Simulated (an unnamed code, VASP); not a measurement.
# Cross-check of SnTe between VASP and the unnamed code

Aim: how closely do two programs agree when they are given the same cell, functional and k mesh? The cell is taken from a series of runs on this material, whose earlier steps may have relaxed or scaled it; both programs get it as it stands.

Program: the unnamed code. Level of theory: plane waves, with VASP 6.6.1 beside it; single point at PBEsol. Results are calculated unless marked as measured.

### 1. The structure

It takes space group I-42m (No. 121, tetragonal). The conventional cell has a = 7.083 Å, b = 7.083 Å, c = 14.167 Å, α = 90.00°, β = 90.00°, γ = 90.00°. Nearest to Sn lie 4 Te at 3.02 to 3.13 Å. Nearest to Te lie 4 Sn at 3.07 Å. Nearest to Te lie 4 Sn at 3.02 to 3.13 Å. Farther neighbours and most contacts between anions are not listed.

### 2. The unnamed code: single point, PBEsol

The unnamed code runs on its PAW soft_1 files.

A single point gives forces, pressure and levels at one fixed geometry, so differences don't come from the geometry; what else differs is listed under the comparison.

Input file input.yaml:

```yaml
crystal:
  lattice:
    - [0.0, 0.0, -7.0833920494]
    - [7.0833920494, 0.0, 0.0]
    - [3.5416960247, -7.0833920494, -3.5416960247]
  atoms:
    - { symbol: Sn, position: [0.7585905869, 0.2585905869, 0.5] }
    - { symbol: Sn, position: [0.2414094131, 0.7414094131, 0.5] }
    - { symbol: Sn, position: [0.5085905869, 0.4914094131, 0.0] }
    - { symbol: Sn, position: [-0.0085905869, 0.0085905869, 0.0] }
    - { symbol: Te, position: [0.375, 0.375, 0.75] }
    - { symbol: Te, position: [0.875, 0.875, 0.75] }
    - { symbol: Te, position: [0.140529283, 0.640529283, 0.2189414339] }
    - { symbol: Te, position: [0.609470717, 0.109470717, 0.2810585661] }
kpoints:
  mp_grid: { grid: [6, 6, 6] }
hamiltonian:
  xc: pbesol
  pseudopotentials: { kind: paw, paw: { folder: soft_1 }, xc_functional: pbe }
scf:
  occupations: { method: methfessel_paxton, width: 0.2 }
output:
  forces: true
  stress: true
  eigenvalues: true
```

The run is started by

```console
> dft run input.yaml --threads 4 --pin off --max-ram 10240MiB --backend cpu --events-out ev --progress --plain --runs-dir out
```

Numbers of over 12 decimals in the logs are rounded to 6 here.

The program printed:

```text
Engine: dft, x86_64-unknown-linux-gnu
Pseudopotentials: kind: paw
Pseudopotential: Sn, paw, valence charge 14, recommended cutoff 420 eV (normal), soft_1/Sn.paw
Pseudopotential: Te, paw, valence charge 16, recommended cutoff 420 eV (normal), soft_1/Te.paw
Functional definition: PBEsol
  exchange = pbesol_x
  correlation = pbesol_c
Crystal: 8 atoms, lattice volume = 355.405 Å³
Basis set: ecut = 420 eV, 7019 PW (Γ), exchange–correlation on 96×96×120 points (8 copies of the dense FFT grid, shifted against one another)
Bands: 72, of which v1, the nominal top of the filled ones, is band 60 counted from 1 (59 counted from 0)
Symmetry: 8 space group operations
Space group: I-42m (ITA 121), of the structure as read, at distance tolerance 7.1e-5 Å
k-points: 30 of 216 (time reversal used)
Non-local potential: Sn, projectors of the file, l = 0: 2, l = 1: 2, l = 2: 2, l = 3: 1
Non-local potential: Te, projectors of the file, l = 0: 2, l = 1: 2, l = 2: 2, l = 3: 1
PAW form: soft (Blöchl's): semilocal exchange-correlation on the pseudo side does not see the compensation charge
PAW frozen core: Sn, regenerated for the run's functional, and the local potential with it (the file was generated under x = pbe(κ = 0.804, μ = 0.219515), c = pbe(β = 0.066725))
PAW frozen core: Te, regenerated for the run's functional, and the local potential with it (the file was generated under x = pbe(κ = 0.804, μ = 0.219515), c = pbe(β = 0.066725))
PAW one-centre angular grid: Sn, 590 points (default); XC on 64 Gauss nodes
PAW one-centre angular grid: Te, 590 points (default); XC on 64 Gauss nodes
Initial density: superposition of atomic densities (chi_scale 0.1, normalization cell, long waves kept (reshape's long-wave potential 0.00 eV rms))
Initial wavefunctions: pseudopotential atomic-orbital guess
Functional: x = pbesol(κ = 0.804, μ = 0.123457), c = pbesol(β = 0.046)
SCF iter   1: F=—  HF=-51405.397653 eV  |F-HF|=—  |Δ(HF+E_count)|=         —  Δρ=1.19e-2  dr2=8.93e-1  ethr=3.10e-3  ⟨swp⟩=6.9  Hψ=8060  notcnv=0
preconditioner: auto → Kerker (q_TF=auto, 2.277 Å⁻¹)  [metal: Δε(μ)=0.022 eV  Ē_g=7.279 eV  σ=0.200 eV  W_gap=0.09  n_scr=68 (ndim 8)  ℏωp=12.5 eV  f_vac=0.137  D(μ)=0.64/eV (n_scr^D=0)]
SCF iter   2: F=—  HF=-51405.284562 eV  |F-HF|=—  |Δ(HF+E_count)|=   1.13e-1  S|Δr|=    0.00e0  Δρ=7.92e-3  dr2=4.33e-1  ethr=7.44e-4  ⟨swp⟩=1.3  Hψ=2534  notcnv=0  defer=21
SCF iter   3: F=—  HF=-51405.191286 eV  |F-HF|=—  |Δ(HF+E_count)|=   9.33e-2  S|Δr|=    0.00e0  Δρ=1.72e-3  dr2=2.38e-2  ethr=3.61e-4  ⟨swp⟩=2.0  Hψ=2440  notcnv=0  defer=21
SCF iter   4: F=—  HF=-51405.201468 eV  |F-HF|=—  |Δ(HF+E_count)|=   1.02e-2  S|Δr|=    0.00e0  Δρ=9.47e-4  dr2=6.88e-3  ethr=1.98e-5  ⟨swp⟩=2.0  Hψ=3245  notcnv=0  defer=21
SCF iter   5: F=—  HF=-51405.205298 eV  |F-HF|=—  |Δ(HF+E_count)|=   3.83e-3  S|Δr|=    0.00e0  Δρ=4.11e-4  dr2=1.66e-3  ethr=5.73e-6  ⟨swp⟩=2.0  Hψ=3254  notcnv=0  defer=21
SCF iter   6: F=—  HF=-51405.207881 eV  |F-HF|=—  |Δ(HF+E_count)|=   2.58e-3  S|Δr|=    0.00e0  Δρ=1.45e-4  dr2=1.14e-4  ethr=1.38e-6  ⟨swp⟩=2.0  Hψ=2669  notcnv=0  defer=21
SCF iter   7: F=—  HF=-51405.208248 eV  |F-HF|=—  |Δ(HF+E_count)|=   3.68e-4  S|Δr|=    0.00e0  Δρ=3.33e-5  dr2=1.05e-5  ethr=9.52e-8  ⟨swp⟩=2.1  Hψ=2674  notcnv=0  defer=21
SCF iter   8: F=—  HF=-51405.208287 eV  |F-HF|=—  |Δ(HF+E_count)|=   3.83e-5  S|Δr|=    0.00e0  Δρ=1.44e-5  dr2=3.15e-6  ethr=8.72e-9  ⟨swp⟩=2.1  Hψ=2829  notcnv=0  defer=96
SCF iter   9: F=—  HF=-51405.208289 eV  |F-HF|=—  |Δ(HF+E_count)|=   2.40e-6  S|Δr|=    0.00e0  Δρ=7.17e-6  dr2=7.26e-7  ethr=2.63e-9  ⟨swp⟩=2.0  Hψ=2670  notcnv=0  defer=96
SCF iter  10: F=—  HF=-51405.208290 eV  |F-HF|=—  |Δ(HF+E_count)|=   5.44e-7  S|Δr|=    0.00e0  Δρ=3.57e-6  dr2=1.22e-7  ethr=6.05e-10  ⟨swp⟩=3.0  Hψ=3619  notcnv=0  defer=96
SCF iter  11: F=-51405.208290 eV  HF=-51405.208290 eV  |F-HF|=2.66e-8  |Δ(HF+E_count)|=   2.52e-7  S|Δr|=    0.00e0  Δρ=1.41e-6  dr2=2.24e-8  ethr=8.33e-11  ⟨swp⟩=12.4  Hψ=10276  notcnv=0
SCF 1 converged in 11 iterations: F = -51405.208290 eV  dr2 = 2.24e-8
  greatest PAW one-centre occupation: 0.998 electrons in one spin orbital (limit 2), on the Te atom at site 5 (counted from 0), in its partial waves of l = 2
SCF converged after 11 iterations
Stability not checked: this state was not tested for a lower state beside it, because cold or Methfessel-Paxton smearing, or corrected tetrahedra, fill the levels in a way that the test cannot read (fill_not_monotonic; see scf.lower_state_search)
Free energy (F): -51405.208290 eV
Harris-Foulkes:  -51405.208290 eV  (|F-HF|=2.66e-8)
Internal energy: -51405.216422 eV  (E = F + TS)
E sigma→0 (E₀):  -51405.210323 eV
Entropy (-TS):   0.008132 eV (1.016 meV/atom)
Fermi energy:    5.447577 eV
--- Per-component energies (eV) ---
  E_band       = -1883.500092
  E_kinetic    = 1352.587811
  E_local      = -13890.125961  (includes V_loc(G=0)·N_el)
  E_nonlocal   = 861.988414
  E_hartree    = 6691.674486
  E_xc         = -980.851996
  E_vxc        = -722.701541  (∫ρ·V_xc dr)
  E_paw        = -35550.793489  (= ΣΔE_a)
  E_vpaw       = -2868.597875  (= ΣTr[D̂ρ^β])
  E_aug_tail   = 0.001492  (compensation charges beyond the density's cutoff)
  E_ewald      = -9892.335782
  E_core_change = 2.638603  (= ΣΔE_core)
  E_smearing   = 0.008132  (= −TS)
  E_closure    = -0.000000  (closes the sum)
  Σ components = -51405.208290   (vs F -51405.208290, Δ=0.00e0)
--- Forces (eV/Å), atoms counted from 1 ---
  atom   1  Sn     0.02187983    -0.01842117    -0.02187983
  atom   2  Sn    -0.02187983    -0.01842117     0.02187983
  atom   3  Sn    -0.02187983     0.01842117    -0.02187983
  atom   4  Sn     0.02187983     0.01842117     0.02187983
  atom   5  Te     0.00000000     0.00000000     0.00000000
  atom   6  Te     0.00000000     0.00000000     0.00000000
  atom   7  Te    -0.00000000     0.10957358    -0.00000000
  atom   8  Te     0.00000000    -0.10957358     0.00000000
  max |Σ_I F_I| component: 2.78e-17 eV/Å
--- Stress (GPa, compression-positive) ---
       -0.192578       0.000000       0.000000
        0.000000      -0.078034      -0.000000
        0.000000      -0.000000      -0.192578
  P = ⅓ Tr σ = -0.1544 GPa (-1.544 kbar)
--- Band table (eV; the first three rows and the last of 30) ---
  k-point 0: bands = [... 56 lower, 3.4373, 4.7294, 5.3837, 5.4947, 5.4947, 6.4312, 6.5435, 6.5435, ... 8 higher]
  k-point 1: bands = [... 56 lower, 3.6693, 4.7273, 5.2925, 5.2925, 5.4152, 6.2643, 6.2779, 6.3074, ... 8 higher]
  k-point 2: bands = [... 56 lower, 4.1442, 4.6946, 4.9008, 4.9008, 5.4273, 5.6753, 5.8276, 5.9714, ... 8 higher]
  k-point 29: bands = [... 56 lower, 3.7892, 3.7927, 4.3332, 4.3472, 6.9785, 7.0794, 7.1521, 7.2865, ... 8 higher]
```

Run time: 8.4 s. Hardware: 4 threads of Intel Xeon 6975P-C (Granite Rapids), shared host; peak memory 1.1 GiB.

The run ends at a pressure of -0.15 GPa, with forces up to 0.11 eV/Å.

### 3. VASP: single point, PBEsol

The same cell, functional, mesh and smearing now go to VASP, with its own data sets and cutoff.

Lines of VASP's logs that name or quote its potential files are left out.

Input file INCAR:

```
SYSTEM = SnTe
PREC = Accurate
ENCUT = 500
EDIFF = 1E-06
NELM = 120
ISMEAR = 1
SIGMA = 0.2
LREAL = .FALSE.
ALGO = Normal
GGA = PS
NBANDS = 49
LORBIT = 11
LWAVE = .FALSE.
LCHARG = .FALSE.
ISIF = 2
LASPH = .TRUE.
GGA_COMPAT = .FALSE.
KPAR = 2
```

Input file POSCAR:

```
SnTe
1.0
    0.0000000000      0.0000000000     -7.0833920494
    7.0833920494      0.0000000000      0.0000000000
    3.5416960247     -7.0833920494     -3.5416960247
Sn Te
4 4
Direct
    0.7585905869      0.2585905869      0.5000000000
    0.2414094131      0.7414094131      0.5000000000
    0.5085905869      0.4914094131      0.0000000000
    0.9914094131      0.0085905869      0.0000000000
    0.3750000000      0.3750000000      0.7500000000
    0.8750000000      0.8750000000      0.7500000000
    0.1405292830      0.6405292830      0.2189414339
    0.6094707170      0.1094707170      0.2810585661
```

Input file KPOINTS:

```
Automatic mesh
0
Gamma
6 6 6
0 0 0
```

Potentials, in the order of the species: Sn_d and Te (PBE family, release 64).

The run is started by

```console
> mpirun -np 2 vasp_std
```

The program printed:

```text
[banner, memory and clock lines left out]
running    2 mpi-ranks, on    1 nodes
 distrk:  each k-point on    1 cores,    2 groups
 distr:  one band on    1 cores,    1 groups

 POSCAR found type information on POSCAR SnTe
 POSCAR found :  2 types and       8 ions
|                                                                             |
|               ----> ADVICE to this user running VASP <----                  |
|                                                                             |
|     You enforced a specific xc type in the INCAR file but a different       |
|     [... a line on the potential file left out ...]
|     I HOPE YOU KNOW WHAT YOU ARE DOING!                                     |
|                                                                             |

 LDA part: xc-table for (Slater+PW92), standard interpolation
 POSCAR, INCAR and KPOINTS ok, starting setup
 FFT: planning ... GRIDC
 FFT: planning ... GRID_SOFT
 FFT: planning ... GRID
 WAVECAR not read
 entering main loop
       N       E                     dE             d eps       ncg     rms          rms(c)
DAV:   1     0.725073452648E+03    0.72507E+03   -0.34460E+04  2948   0.167E+03
DAV:   2     0.815497459243E+02   -0.64352E+03   -0.62477E+03  3004   0.436E+02
DAV:   3    -0.235687550295E+02   -0.10512E+03   -0.10024E+03  3523   0.174E+02
DAV:   4    -0.307449468833E+02   -0.71762E+01   -0.69723E+01  3332   0.443E+01
DAV:   5    -0.310486922743E+02   -0.30375E+00   -0.30266E+00  4363   0.919E+00    0.102E+01
DAV:   6    -0.305547032474E+02    0.49399E+00   -0.97474E-01  3484   0.413E+00    0.695E+00
DAV:   7    -0.305388226977E+02    0.15881E-01   -0.42028E-01  3917   0.187E+00    0.125E+00
DAV:   8    -0.305305720749E+02    0.82506E-02   -0.58849E-02  3494   0.120E+00    0.784E-01
DAV:   9    -0.305335979356E+02   -0.30259E-02   -0.10376E-02  3325   0.421E-01    0.328E-01
DAV:  10    -0.305328588109E+02    0.73912E-03   -0.14578E-03  3775   0.219E-01    0.103E-01
DAV:  11    -0.305332198803E+02   -0.36107E-03   -0.70168E-04  3893   0.799E-02    0.661E-02
DAV:  12    -0.305332917315E+02   -0.71851E-04   -0.13165E-04  3277   0.417E-02    0.445E-02
DAV:  13    -0.305332955362E+02   -0.38047E-05   -0.50927E-06  3061   0.121E-02    0.138E-02
DAV:  14    -0.305332986742E+02   -0.31380E-05   -0.43401E-06  2637   0.660E-03    0.122E-02
DAV:  15    -0.305332983354E+02    0.33884E-06   -0.13043E-06  2308   0.645E-03
   1 F= -.30533298E+02 E0= -.30535997E+02  d E =0.809546E-02
```

Hardware: 2 MPI ranks of AMD EPYC 9R45 (Zen 5), shared host.

Parts of OUTCAR (step 3):

```text
ion  position               nearest neighbor table
   1  0.759  0.259  0.500-   8 3.02   6 3.07   5 3.07   7 3.13
   2  0.241  0.741  0.500-   8 3.02   6 3.07   5 3.07   7 3.13
   3  0.509  0.491  0.000-   7 3.02   6 3.07   5 3.07   8 3.13
   4  0.991  0.009  0.000-   7 3.02   6 3.07   5 3.07   8 3.13
   5  0.375  0.375  0.750-   1 3.07   2 3.07   3 3.07   4 3.07
   6  0.875  0.875  0.750-   1 3.07   2 3.07   3 3.07   4 3.07
   7  0.141  0.641  0.219-   3 3.02   4 3.02   1 3.13   2 3.13
   8  0.609  0.109  0.281-   1 3.02   2 3.02   3 3.13   4 3.13

  LATTYP: Found a body centered tetragonal cell.
 ALAT       =     7.0833920494
 C/A-ratio  =     2.0000000000

 Subroutine GETGRP returns: Found  8 space group operations
 (whereof  2 operations were pure point group operations)

The static configuration has the point symmetry C_1h.
 The point group associated with its full space group is D_2d.

 Found     30 irreducible k-points:

   k-points           NKPTS =     30   k-points in BZ     NKDIM =     30   number of bands    NBANDS=     49

   dimension x,y,z NGX =    54 NGY =   54 NGZ =   64
   dimension x,y,z NGXF=   108 NGYF=  108 NGZF=  128

   ENCUT  =  500.0 eV  36.75 Ry    6.06 a.u.  12.91 12.91 15.82*2*pi/ulx,y,z

   NELECT =      80.0000    total number of electrons

 k-points in reciprocal lattice and weights: Automatic mesh
   0.00000000  0.00000000  0.00000000       0.005
   0.16666667  0.00000000  0.00000000       0.037
   0.33333333  0.00000000  0.00000000       0.037
   0.50000000  0.00000000  0.00000000       0.019
   0.16666667  0.16666667  0.00000000       0.037
   0.33333333  0.16666667  0.00000000       0.074
   0.50000000  0.16666667  0.00000000       0.074
  -0.33333333  0.16666667  0.00000000       0.074
  -0.16666667  0.16666667  0.00000000       0.019
[...]
-0.16666667 -0.16666667  0.33333333       0.019
   0.00000000  0.00000000  0.50000000       0.005

 average (electrostatic) potential at core
       1-103.5971       2-103.5971       3-103.5971       4-103.5971       5 -90.6856
       6 -90.6856       7 -90.6553       8 -90.6553

 E-fermi :   3.5147

 k-point     1 :       0.0000    0.0000    0.0000
  band No.  band energies     occupation
    ...
     37       1.5043      2.00000
     38       2.7959      2.00000
     39       3.4487      1.52677
     40       3.5641      0.59567
     41       3.5641      0.59567
     42       4.4942     -0.00000
     43       4.6065     -0.00000
     44       4.6065     -0.00000
     45       4.8525     -0.00000
     46       4.9156     -0.00000
    ...

 k-point     2 :       0.1667    0.0000    0.0000
  band No.  band energies     occupation
    ...
     36       1.4046      2.00000
     37       1.7165      2.00000
     38       2.9796      2.00102
     39       3.2682      2.07090
     40       3.3679      1.94251
     41       3.6889     -0.01202
     42       4.4376     -0.00000
     43       4.6654     -0.00000
     44       4.7348     -0.00000
     45       4.8139     -0.00000
    ...

 k-point     3 :       0.3333    0.0000    0.0000
  band No.  band energies     occupation
    ...
     36       1.1686      2.00000
     37       2.1425      2.00000
     38       2.9179      2.00020
     39       3.0050      2.00186
     40       3.2888      2.06774
     41       4.2711     -0.00000
     42       4.2942     -0.00000
     43       4.5213     -0.00000
     44       5.1352     -0.00000
     45       5.2467     -0.00000
    ...

  Total       -0.4249186     -0.1803354     -0.4249186      0.0000000     -0.0000000      0.0000000
  in kB       -1.9155457     -0.8129574     -1.9155457      0.0000000     -0.0000000      0.0000000
  external PRESSURE =      -1.5480163 kB  Pullay stress =       0.0000000 kB

  energy-cutoff  :      500.00
  volume of cell :      355.41
      direct lattice vectors                 reciprocal lattice vectors
     0.000000000  0.000000000 -7.083392049     0.000000000  0.070587650 -0.141175300
     7.083392049  0.000000000  0.000000000     0.141175300  0.070587650  0.000000000
     3.541696025 -7.083392049 -3.541696025     0.000000000 -0.141175300  0.000000000

 POSITION                                       TOTAL-FORCE (eV/Angst)
 -----------------------------------------------------------------------------------
      3.60255     -3.54170     -7.14424         0.025382     -0.017720     -0.025382
      7.02254     -3.54170     -3.48085        -0.025382     -0.017720      0.025382
      3.48085      0.00000     -3.60255        -0.025382      0.017720     -0.025382
      0.06085      0.00000     -7.02254         0.025382      0.017720      0.025382
      5.31254     -5.31254     -5.31254        -0.000000      0.000000     -0.000000
      8.85424     -5.31254     -8.85424        -0.000000      0.000000     -0.000000
      5.31254     -1.55085     -1.77085        -0.000000      0.104879      0.000000
      1.77085     -1.99085     -5.31254         0.000000     -0.104879     -0.000000
 -----------------------------------------------------------------------------------
    total drift:                                0.000005      0.000004     -0.000005

  FREE ENERGIE OF THE ION-ELECTRON SYSTEM (eV)
  ---------------------------------------------------
  free  energy   TOTEN  =       -30.5332983354 eV

  energy  without entropy=      -30.5413937916  energy(sigma->0) =      -30.53599682

 total charge
# of ion       s       p       d       tot
------------------------------------------
    1        1.389   0.731   9.964  12.084
    2        1.389   0.731   9.964  12.084
    3        1.389   0.731   9.964  12.084
    4        1.389   0.731   9.964  12.084
    5        1.395   1.953   0.019   3.368
    6        1.395   1.953   0.019   3.368
    7        1.395   1.954   0.019   3.369
    8        1.395   1.954   0.019   3.369
--------------------------------------------------
tot         11.137  10.739  39.935  61.810

[... 3 further parts left out ...]
```

The PAW data sets were made with PBE, which is usual practice but a small mismatch for other functionals.

### 4. Comparison

Known differences besides the PAW data sets themselves: the data sets differ in valence electrons: 120 a cell in the unnamed code, 80 in VASP; the data sets hold 120 valence electrons in the unnamed code (PAW soft_1 files) and 80 in VASP; the cutoff is 420 eV in the unnamed code and 500 eV in VASP; the unnamed code makes its cores anew for this functional, VASP keeps those of its PBE data sets. Total energies have different zeros and are not compared.

Compared:

| quantity | unnamed code | VASP | difference |
| --- | --- | --- | --- |
| pressure (GPa) | -0.15 | -0.15 | 0.00 |

Forces (eV/Å; atoms numbered as in POSCAR):

| atom | unnamed code x, y, z | VASP x, y, z |
| --- | --- | --- |
| Sn1 | 0.022, -0.018, -0.022 | 0.025, -0.018, -0.025 |
| Sn2 | -0.022, -0.018, 0.022 | -0.025, -0.018, 0.025 |
| Sn3 | -0.022, 0.018, -0.022 | -0.025, 0.018, -0.025 |
| Sn4 | 0.022, 0.018, 0.022 | 0.025, 0.018, 0.025 |
| Te5 | 0.000, 0.000, 0.000 | 0.000, 0.000, 0.000 |
| Te6 | 0.000, 0.000, 0.000 | 0.000, 0.000, 0.000 |
| Te7 | 0.000, 0.110, 0.000 | 0.000, 0.105, 0.000 |
| Te8 | 0.000, -0.110, 0.000 | 0.000, -0.105, 0.000 |

The forces differ by 2.4 meV/Å r.m.s., which is 7.1 % of the r.m.s. force of 0.03 eV/Å (both taken over all components).

(Continued in part 2 of 2.)

[Lines on the potential files, build, host, timing and source positions are cut from VASP's logs without a mark.]

[Logs are printed without paths, hosts, clocks, repeated set-up lines and the standing remarks that a program may print on its own settings, such as how far it seeks lower states.]

[Hosts, paths, dates, database ids (printed as entryN), source tags and the programs' standing remarks are cut or masked in the printed files.]
